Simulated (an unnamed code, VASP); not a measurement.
# H5C4SN2Cl (Cmcm): VASP beside the unnamed code, part 2 of 2

Wanted: the spread between two codes on one cell, functional and k mesh. Of the first pair: The structure shown is the start of the unnamed-code relaxation below; VASP solves that cell, so the two are compared at the walk's first step.

VASP 6.6.1 and the unnamed code.

So far. Step 3 (VASP: single point, LDA, start cell, pair 1): The run ends at a pressure of 14.39 GPa, with forces up to 2.4 eV/Å.

## (4) Side by side

Known differences besides the potentials themselves: the cutoff is 420 eV in the unnamed code and 520 eV in VASP (PREC = Accurate, projectors in real space); VASP's log shows a relativistic correction to its local exchange, the unnamed code's none. Total energies have different zeros and are not compared.

Forces on 10 of the 104 atoms, those with the largest forces and the largest differences (eV/Å; atoms numbered as in POSCAR):

| atom | unnamed code x, y, z | VASP x, y, z |
| --- | --- | --- |
| C58 | 0.000, -0.375, 0.000 | 0.000, -0.750, 0.000 |
| C59 | 0.000, 0.375, 0.000 | 0.000, 0.750, 0.000 |
| C60 | 0.000, -0.375, 0.000 | 0.000, -0.750, 0.000 |
| S73 | 0.000, 2.652, 0.000 | 0.000, 2.380, 0.000 |
| S74 | 0.000, -2.652, 0.000 | 0.000, -2.380, 0.000 |
| S75 | 0.000, 2.652, 0.000 | 0.000, 2.380, 0.000 |
| S76 | 0.000, -2.652, 0.000 | 0.000, -2.380, 0.000 |
| S77 | 0.000, 2.652, 0.000 | 0.000, 2.380, 0.000 |
| S78 | 0.000, -2.652, 0.000 | 0.000, -2.380, 0.000 |
| S79 | 0.000, 2.652, 0.000 | 0.000, 2.380, 0.000 |

The forces differ by 79 meV/Å r.m.s., which is 9.9 % of the r.m.s. force of 0.797 eV/Å (both taken over all components).

## (5) the unnamed code: relaxation, LDA

This run makes the geometry at which the two programs are then compared.

The structure compared here is the end of the unnamed-code relaxation.

This is the run of step 2 again, met here at its other cell.

## (6) VASP: single point, LDA, relaxed atoms in a fixed cell, pair 2

The same cell, functional (in two slightly different forms), mesh and smearing now go to VASP, with its own data sets.

INCAR reads:

```
SYSTEM = H5C4SN2Cl
PREC = Accurate
ENCUT = 600
EDIFF = 1E-06
NELM = 120
ISMEAR = 0
SIGMA = 0.025
LREAL = Auto
ALGO = Normal
GGA = PW92
NBANDS = 248
LORBIT = 11
LWAVE = .FALSE.
LCHARG = .FALSE.
ISIF = 2
LASPH = .TRUE.
GGA_COMPAT = .FALSE.
EFERMI = MIDGAP
NCORE = 2
```

POSCAR reads:

```
H5C4SN2Cl
1.0
    7.4847100000      0.0000000000      0.0000000000
    0.0000000000     12.5991200000      0.0000000000
    0.0000000000      0.0000000000     11.9216000000
H C S N Cl
40 32 8 16 8
Direct
    0.7768800000      0.2563900000      0.3750000000
    0.2231200000      0.7436100000      0.1250000000
    0.2231200000      0.2563900000      0.3750000000
    0.7768800000      0.7436100000      0.1250000000
    0.2768800000      0.7563900000      0.3750000000
    0.7231200000      0.2436100000      0.1250000000
    0.7231200000      0.7563900000      0.3750000000
    0.2768800000      0.2436100000      0.1250000000
    0.5000000000      0.9673400000      0.3750000000
    0.5000000000      0.0326600000      0.1250000000
    0.0000000000      0.4673400000      0.3750000000
    0.0000000000      0.5326600000      0.1250000000
    0.7885100000      0.0739400000      0.3750000000
    0.2114900000      0.9260600000      0.1250000000
    0.2114900000      0.0739400000      0.3750000000
    0.7885100000      0.9260600000      0.1250000000
    0.2885100000      0.5739400000      0.3750000000
    0.7114900000      0.4260600000      0.1250000000
    0.7114900000      0.5739400000      0.3750000000
    0.2885100000      0.4260600000      0.1250000000
    0.7768800000      0.2563900000      0.8750000000
    0.2231200000      0.7436100000      0.6250000000
    0.2231200000      0.2563900000      0.8750000000
    0.7768800000      0.7436100000      0.6250000000
    0.2768800000      0.7563900000      0.8750000000
    0.7231200000      0.2436100000      0.6250000000
    0.7231200000      0.7563900000      0.8750000000
    0.2768800000      0.2436100000      0.6250000000
    0.5000000000      0.9673400000      0.8750000000
    0.5000000000      0.0326600000      0.6250000000
[... 68 atom lines left out ...]
    0.0000000000      0.6939600000      0.1250000000
    0.0000000000      0.3060400000      0.3750000000
    0.5000000000      0.1939600000      0.6250000000
    0.5000000000      0.8060400000      0.8750000000
    0.0000000000      0.6939600000      0.6250000000
    0.0000000000      0.3060400000      0.8750000000
```

KPOINTS reads:

```
Automatic mesh
0
Gamma
1 1 1
0 0 0
```

The projector-augmented-wave data sets are H, C, S, N and Cl (LDA family, release 64).

The run is started by

```bash
$ mpirun -np 8 vasp_gam
```

Numbers of over 12 decimals in the logs are rounded to 6 here.

The program printed:

```text
[banner, memory and clock lines left out]
running    8 mpi-ranks, on    1 nodes
[...]
[... a notice as in an earlier step ...]

 LDA part: xc-table for (Slater(with rela. corr.)+PW92), standard interpolation
 POSCAR, INCAR and KPOINTS ok, starting setup
[...]
entering main loop
       N       E                     dE             d eps       ncg     rms          rms(c)
DAV:   1     0.335870441726E+04    0.33587E+04   -0.19890E+05   496   0.151E+03
DAV:   2    -0.246069723049E+03   -0.36048E+04   -0.34112E+04   760   0.321E+02
DAV:   3    -0.706925861058E+03   -0.46086E+03   -0.45207E+03   608   0.120E+02
DAV:   4    -0.720498858413E+03   -0.13573E+02   -0.13530E+02   592   0.219E+01
[...]
DAV:  13    -0.675182280722E+03   -0.41091E-04   -0.91237E-05   616   0.207E-02    0.331E-02
DAV:  14    -0.675182284908E+03   -0.41867E-05   -0.40269E-05   584   0.111E-02    0.121E-02
DAV:  15    -0.675182284483E+03    0.42549E-06   -0.24132E-06   416   0.389E-03
   1 F= -.67518228E+03 E0= -.67518228E+03  d E =0.000000E+00
```

OUTCAR, selected parts (step 6):

```text
  FREE ENERGIE OF THE ION-ELECTRON SYSTEM (eV)
  ---------------------------------------------------
  free  energy   TOTEN  =      -675.1822844829 eV

  energy  without entropy=     -675.1822844829  energy(sigma->0) =     -675.18228448
```

The run ends at a pressure of 3.33 GPa, with forces up to 0.34 eV/Å.

## (7) Side by side

What differs besides the data sets and the points named for the pairs above, as far as they apply: the cutoff is 420 eV in the unnamed code and 600 eV in VASP (PREC = Accurate, projectors in real space). Total energies have different zeros and are not compared.

Compared:

| quantity | unnamed code | VASP | difference |
| --- | --- | --- | --- |
| pressure (GPa) | 3.42 | 3.33 | +0.10 |
| gap on the k mesh (eV) | 1.849 | 1.849 | 0.000 |

Forces on 7 of the 104 atoms, those with the largest forces and the largest differences (eV/Å; atoms numbered as in POSCAR):

| atom | unnamed code x, y, z | VASP x, y, z |
| --- | --- | --- |
| C41 | 0.000, 0.039, 0.000 | 0.000, 0.337, 0.000 |
| C42 | 0.000, -0.039, 0.000 | 0.000, -0.337, 0.000 |
| C43 | 0.000, 0.039, 0.000 | 0.000, 0.337, 0.000 |
| C57 | 0.000, 0.039, 0.000 | 0.000, 0.337, 0.000 |
| C58 | 0.000, -0.039, 0.000 | 0.000, -0.337, 0.000 |
| C59 | 0.000, 0.039, 0.000 | 0.000, 0.337, 0.000 |
| C60 | 0.000, -0.039, 0.000 | 0.000, -0.337, 0.000 |

The forces differ by 62 meV/Å r.m.s., where the r.m.s. force is 0.014 eV/Å in the unnamed code and 0.065 eV/Å in VASP: the atoms lie near their places of rest in the unnamed code, so a percentage would say little (all taken over all components). A gap on the mesh is an upper bound, since the band edges may lie between its points.

## (8) VASP: single point, LDA, pair 3

A single point takes one fixed geometry, so differences don't come from the geometry; what else differs is listed under the comparison. The cell compared in this pair holds 1249.13 Å³, against 1124.22 Å³ for the pair before.

INCAR is that of step 6.

POSCAR reads:

```
H5C4SN2Cl
1.0
    7.7522400000      0.0000000000      0.0000000000
    0.0000000000     13.0494700000      0.0000000000
    0.0000000000      0.0000000000     12.3477300000
H C S N Cl
40 32 8 16 8
Direct
    0.7685000000      0.2557100000      0.3750000000
    0.2315000000      0.7442900000      0.1250000000
    0.2315000000      0.2557100000      0.3750000000
    0.7685000000      0.7442900000      0.1250000000
    0.2685000000      0.7557100000      0.3750000000
    0.7315000000      0.2442900000      0.1250000000
    0.7315000000      0.7557100000      0.3750000000
    0.2685000000      0.2442900000      0.1250000000
    0.5000000000      0.9753500000      0.3750000000
    0.5000000000      0.0246500000      0.1250000000
    0.0000000000      0.4753500000      0.3750000000
    0.0000000000      0.5246500000      0.1250000000
    0.7789100000      0.0794800000      0.3750000000
    0.2210900000      0.9205200000      0.1250000000
    0.2210900000      0.0794800000      0.3750000000
    0.7789100000      0.9205200000      0.1250000000
    0.2789100000      0.5794800000      0.3750000000
    0.7210900000      0.4205200000      0.1250000000
    0.7210900000      0.5794800000      0.3750000000
    0.2789100000      0.4205200000      0.1250000000
    0.7685000000      0.2557100000      0.8750000000
    0.2315000000      0.7442900000      0.6250000000
    0.2315000000      0.2557100000      0.8750000000
    0.7685000000      0.7442900000      0.6250000000
    0.2685000000      0.7557100000      0.8750000000
    0.7315000000      0.2442900000      0.6250000000
    0.7315000000      0.7557100000      0.8750000000
    0.2685000000      0.2442900000      0.6250000000
    0.5000000000      0.9753500000      0.8750000000
    0.5000000000      0.0246500000      0.6250000000
[... 68 atom lines left out ...]
    0.0000000000      0.6952700000      0.1250000000
    0.0000000000      0.3047300000      0.3750000000
    0.5000000000      0.1952700000      0.6250000000
    0.5000000000      0.8047300000      0.8750000000
    0.0000000000      0.6952700000      0.6250000000
    0.0000000000      0.3047300000      0.8750000000
```

KPOINTS is that of step 6.

The run is started by

```bash
$ mpirun -np 8 vasp_gam
```

The program printed:

```text
[... set-up lines as in an earlier step ...]
 entering main loop
       N       E                     dE             d eps       ncg     rms          rms(c)
DAV:   1     0.336964886524E+04    0.33696E+04   -0.19451E+05   496   0.149E+03
DAV:   2    -0.221533689297E+03   -0.35912E+04   -0.33989E+04   776   0.315E+02
DAV:   3    -0.704740470091E+03   -0.48321E+03   -0.47548E+03   600   0.122E+02
DAV:   4    -0.720001343599E+03   -0.15261E+02   -0.15195E+02   608   0.230E+01
[...]
DAV:  13    -0.676380143094E+03   -0.75746E-04   -0.11986E-04   616   0.231E-02    0.387E-02
DAV:  14    -0.676380154034E+03   -0.10939E-04   -0.37207E-05   584   0.106E-02    0.120E-02
DAV:  15    -0.676380154255E+03   -0.22127E-06   -0.41992E-06   544   0.474E-03
   1 F= -.67638015E+03 E0= -.67638015E+03  d E =0.000000E+00
```

Hardware: 8 MPI ranks of Intel Xeon 6975P-C (Granite Rapids), shared host.

OUTCAR, selected parts (step 8):

```text
  FREE ENERGIE OF THE ION-ELECTRON SYSTEM (eV)
  ---------------------------------------------------
  free  energy   TOTEN  =      -676.3801542550 eV

  energy  without entropy=     -676.3801542550  energy(sigma->0) =     -676.38015425
```

The run ends at a pressure of -0.11 GPa, with forces up to 0.29 eV/Å.

## (9) the unnamed code: single point, LDA, pair 3

The same cell, functional (in two slightly different forms), mesh and smearing now go to the unnamed code, which takes its cutoff from its data sets.

The cell is taken from a series of runs on this material, whose earlier steps may have relaxed, scaled, displaced or heated it; both programs get it as it stands.

input.yaml reads:

```yaml
crystal:
  lattice:
    - [7.75224, 0.0, 0.0]
    - [0.0, 13.04947, 0.0]
    - [0.0, 0.0, 12.34773]
  atoms:
    - { symbol: H, position: [0.7685, 0.25571, 0.375] }
    - { symbol: H, position: [0.2315, 0.74429, 0.125] }
    - { symbol: H, position: [0.2315, 0.25571, 0.375] }
    - { symbol: H, position: [0.7685, 0.74429, 0.125] }
    - { symbol: H, position: [0.2685, 0.75571, 0.375] }
    - { symbol: H, position: [0.7315, 0.24429, 0.125] }
    - { symbol: H, position: [0.7315, 0.75571, 0.375] }
    - { symbol: H, position: [0.2685, 0.24429, 0.125] }
    - { symbol: H, position: [0.5, 0.97535, 0.375] }
    - { symbol: H, position: [0.5, 0.02465, 0.125] }
    - { symbol: H, position: [1.0, 0.47535, 0.375] }
    - { symbol: H, position: [1.0, 0.52465, 0.125] }
    - { symbol: H, position: [0.77891, 0.07948, 0.375] }
    - { symbol: H, position: [0.22109, 0.92052, 0.125] }
    - { symbol: H, position: [0.22109, 0.07948, 0.375] }
    - { symbol: H, position: [0.77891, 0.92052, 0.125] }
    - { symbol: H, position: [0.27891, 0.57948, 0.375] }
    - { symbol: H, position: [0.72109, 0.42052, 0.125] }
    - { symbol: H, position: [0.72109, 0.57948, 0.375] }
    - { symbol: H, position: [0.27891, 0.42052, 0.125] }
    - { symbol: C, position: [0.5, 0.27368, 0.375] }
    - { symbol: C, position: [0.5, 0.72632, 0.125] }
    - { symbol: C, position: [1.0, 0.77368, 0.375] }
    - { symbol: C, position: [1.0, 0.22632, 0.125] }
    - { symbol: C, position: [0.5, 0.05959, 0.375] }
    - { symbol: C, position: [0.5, 0.94041, 0.125] }
    - { symbol: C, position: [1.0, 0.55959, 0.375] }
    - { symbol: C, position: [1.0, 0.44041, 0.125] }
    - { symbol: C, position: [0.65073, 0.11518, 0.375] }
    - { symbol: C, position: [0.34927, 0.88482, 0.125] }
    - { symbol: C, position: [0.34927, 0.11518, 0.375] }
    - { symbol: C, position: [0.65073, 0.88482, 0.125] }
    - { symbol: C, position: [0.15073, 0.61518, 0.375] }
    - { symbol: C, position: [0.84927, 0.38482, 0.125] }
    - { symbol: C, position: [0.84927, 0.61518, 0.375] }
    - { symbol: C, position: [0.15073, 0.38482, 0.125] }
    - { symbol: S, position: [0.5, 0.40053, 0.375] }
    - { symbol: S, position: [0.5, 0.59947, 0.125] }
    - { symbol: S, position: [1.0, 0.90053, 0.375] }
    - { symbol: S, position: [1.0, 0.09947, 0.125] }
    - { symbol: "N", position: [0.64753, 0.21669, 0.375] }
    - { symbol: "N", position: [0.35247, 0.78331, 0.125] }
    - { symbol: "N", position: [0.35247, 0.21669, 0.375] }
    - { symbol: "N", position: [0.64753, 0.78331, 0.125] }
    - { symbol: "N", position: [0.14753, 0.71669, 0.375] }
    - { symbol: "N", position: [0.85247, 0.28331, 0.125] }
    - { symbol: "N", position: [0.85247, 0.71669, 0.375] }
    - { symbol: "N", position: [0.14753, 0.28331, 0.125] }
    - { symbol: Cl, position: [0.5, 0.19527, 0.125] }
    - { symbol: Cl, position: [0.5, 0.80473, 0.375] }
    - { symbol: Cl, position: [1.0, 0.69527, 0.125] }
    - { symbol: Cl, position: [1.0, 0.30473, 0.375] }
    - { symbol: H, position: [0.7685, 0.25571, 0.875] }
    - { symbol: H, position: [0.2315, 0.74429, 0.625] }
    - { symbol: H, position: [0.2315, 0.25571, 0.875] }
    - { symbol: H, position: [0.7685, 0.74429, 0.625] }
    - { symbol: H, position: [0.2685, 0.75571, 0.875] }
    - { symbol: H, position: [0.7315, 0.24429, 0.625] }
    - { symbol: H, position: [0.7315, 0.75571, 0.875] }
    - { symbol: H, position: [0.2685, 0.24429, 0.625] }
    - { symbol: H, position: [0.5, 0.97535, 0.875] }
    - { symbol: H, position: [0.5, 0.02465, 0.625] }
    - { symbol: H, position: [1.0, 0.47535, 0.875] }
    - { symbol: H, position: [1.0, 0.52465, 0.625] }
    - { symbol: H, position: [0.77891, 0.07948, 0.875] }
    - { symbol: H, position: [0.22109, 0.92052, 0.625] }
    - { symbol: H, position: [0.22109, 0.07948, 0.875] }
    - { symbol: H, position: [0.77891, 0.92052, 0.625] }
    - { symbol: H, position: [0.27891, 0.57948, 0.875] }
    - { symbol: H, position: [0.72109, 0.42052, 0.625] }
    - { symbol: H, position: [0.72109, 0.57948, 0.875] }
    - { symbol: H, position: [0.27891, 0.42052, 0.625] }
    - { symbol: C, position: [0.5, 0.27368, 0.875] }
    - { symbol: C, position: [0.5, 0.72632, 0.625] }
    - { symbol: C, position: [1.0, 0.77368, 0.875] }
    - { symbol: C, position: [1.0, 0.22632, 0.625] }
    - { symbol: C, position: [0.5, 0.05959, 0.875] }
    - { symbol: C, position: [0.5, 0.94041, 0.625] }
    - { symbol: C, position: [1.0, 0.55959, 0.875] }
    - { symbol: C, position: [1.0, 0.44041, 0.625] }
    - { symbol: C, position: [0.65073, 0.11518, 0.875] }
    - { symbol: C, position: [0.34927, 0.88482, 0.625] }
    - { symbol: C, position: [0.34927, 0.11518, 0.875] }
    - { symbol: C, position: [0.65073, 0.88482, 0.625] }
    - { symbol: C, position: [0.15073, 0.61518, 0.875] }
    - { symbol: C, position: [0.84927, 0.38482, 0.625] }
    - { symbol: C, position: [0.84927, 0.61518, 0.875] }
    - { symbol: C, position: [0.15073, 0.38482, 0.625] }
    - { symbol: S, position: [0.5, 0.40053, 0.875] }
    - { symbol: S, position: [0.5, 0.59947, 0.625] }
    - { symbol: S, position: [1.0, 0.90053, 0.875] }
    - { symbol: S, position: [1.0, 0.09947, 0.625] }
    - { symbol: "N", position: [0.64753, 0.21669, 0.875] }
    - { symbol: "N", position: [0.35247, 0.78331, 0.625] }
    - { symbol: "N", position: [0.35247, 0.21669, 0.875] }
    - { symbol: "N", position: [0.64753, 0.78331, 0.625] }
    - { symbol: "N", position: [0.14753, 0.71669, 0.875] }
    - { symbol: "N", position: [0.85247, 0.28331, 0.625] }
    - { symbol: "N", position: [0.85247, 0.71669, 0.875] }
    - { symbol: "N", position: [0.14753, 0.28331, 0.625] }
    - { symbol: Cl, position: [0.5, 0.19527, 0.625] }
    - { symbol: Cl, position: [0.5, 0.80473, 0.875] }
    - { symbol: Cl, position: [1.0, 0.69527, 0.625] }
    - { symbol: Cl, position: [1.0, 0.30473, 0.875] }
kpoints:
  mp_grid: { grid: [1, 1, 1] }
hamiltonian:
  xc: lda
scf:
  occupations: { method: gaussian, width: 0.025 }
output:
  forces: true
  stress: true
  populations: true
  dos:
    method: { smearing: { sigma: 0.08 } }
    de: 0.1
    projected: { site_lists: { C: [C], Cl: [Cl], H: [H], "N": ["N"], S: [S] } }
  eigenvalues: true
  write_density: true
  write_potential: true
  volumetric_format: npy
```

The run is started by

```bash
$ dft run input.yaml --threads 4 --pin off --max-ram 8192MiB --backend cpu --events-out ev --progress --plain --runs-dir out
```

The program printed:

```text
[...]
Crystal: 104 atoms, lattice volume = 1249.129 Å³
Basis set: ecut = 420 eV, 24423 PW (Γ)
Bands: 280, of which v1, the nominal top of the filled ones, is band 176 counted from 1 (175 counted from 0)
Symmetry: 32 space group operations
[...]
k-points: 1
[...]
--- Löwdin populations: 104 sites ---
  site symbol       q [e]
     0      H      0.6931
     1      H      0.6931
     2      H      0.6931
     3      H      0.6931
     4      H      0.6931
     5      H      0.6931
     6      H      0.6931
     7      H      0.6931
[...]
100     Cl      7.5795
   101     Cl      7.5795
   102     Cl      7.5795
   103     Cl      7.5795
  spilling = 0.011379 (of n_electrons = 352.000000)
[key lines of the parts left out:]
SCF converged after 9 iterations
Free energy (F): -29701.661513 eV
Fermi energy:    2.247014 eV
P = ⅓ Tr σ = -0.0173 GPa (-0.173 kbar)
```

Elapsed: 6.7 s, on 4 threads of Intel Xeon 6975P-C (Granite Rapids), shared host; peak memory 1.3 GiB.

## (10) Side by side

The two programs side by side:

| quantity | unnamed code | VASP | difference |
| --- | --- | --- | --- |
| pressure (GPa) | -0.02 | -0.11 | +0.10 |
| gap on the k mesh (eV) | 1.884 | 1.891 | -0.006 |

Forces on 7 of the 104 atoms, those with the largest forces and the largest differences (eV/Å; atoms numbered as in POSCAR):

| atom | unnamed code x, y, z | VASP x, y, z |
| --- | --- | --- |
| C41 | 0.000, -0.009, 0.000 | 0.000, 0.293, 0.000 |
| C42 | 0.000, 0.009, 0.000 | 0.000, -0.293, 0.000 |
| C43 | 0.000, -0.009, 0.000 | 0.000, 0.293, 0.000 |
| C57 | 0.000, -0.009, 0.000 | 0.000, 0.293, 0.000 |
| C58 | 0.000, 0.009, 0.000 | 0.000, -0.293, 0.000 |
| C59 | 0.000, -0.009, 0.000 | 0.000, 0.293, 0.000 |
| C60 | 0.000, 0.009, 0.000 | 0.000, -0.293, 0.000 |

The forces differ by 62 meV/Å r.m.s., where the r.m.s. force is 0.008 eV/Å in the unnamed code and 0.059 eV/Å in VASP: the atoms lie near their places of rest in the unnamed code, so a percentage would say little (all taken over all components). A gap on the mesh is an upper bound, since the band edges may lie between its points.

## (11) What came out

- r.m.s. force difference (single point, LDA, start cell, pair 1): 9.9 % of the r.m.s. force
- r.m.s. force difference (single point, LDA, relaxed atoms in a fixed cell, pair 2): 62 meV/Å
- r.m.s. force difference (single point, LDA, pair 3): 62 meV/Å

What this shows: The r.m.s. force difference is 62 meV/Å (single point, LDA, pair 3), beyond the 12 meV/Å picked in this series as the mark of a large difference. What causes the difference of the single point, LDA, start cell, pair 1 pair stays open here. What causes the difference of the single point, LDA, relaxed atoms in a fixed cell, pair 2 pair stays open here. What causes the difference of the single point, LDA, pair 3 pair stays open here. How closely two codes agree says nothing of how well the functional describes the real material.

[Lines on the potential files, build, host, timing and source positions are cut from VASP's logs without a mark.]

[Logs are printed without paths, hosts, clocks, repeated set-up lines and the standing remarks that a program may print on its own settings, such as how far it seeks lower states.]

[Hosts, paths, dates, database ids (printed as entryN), source tags and the programs' standing remarks are cut or masked in the printed files.]

[VASP runs that did not converge can be left out without a line of their own.]
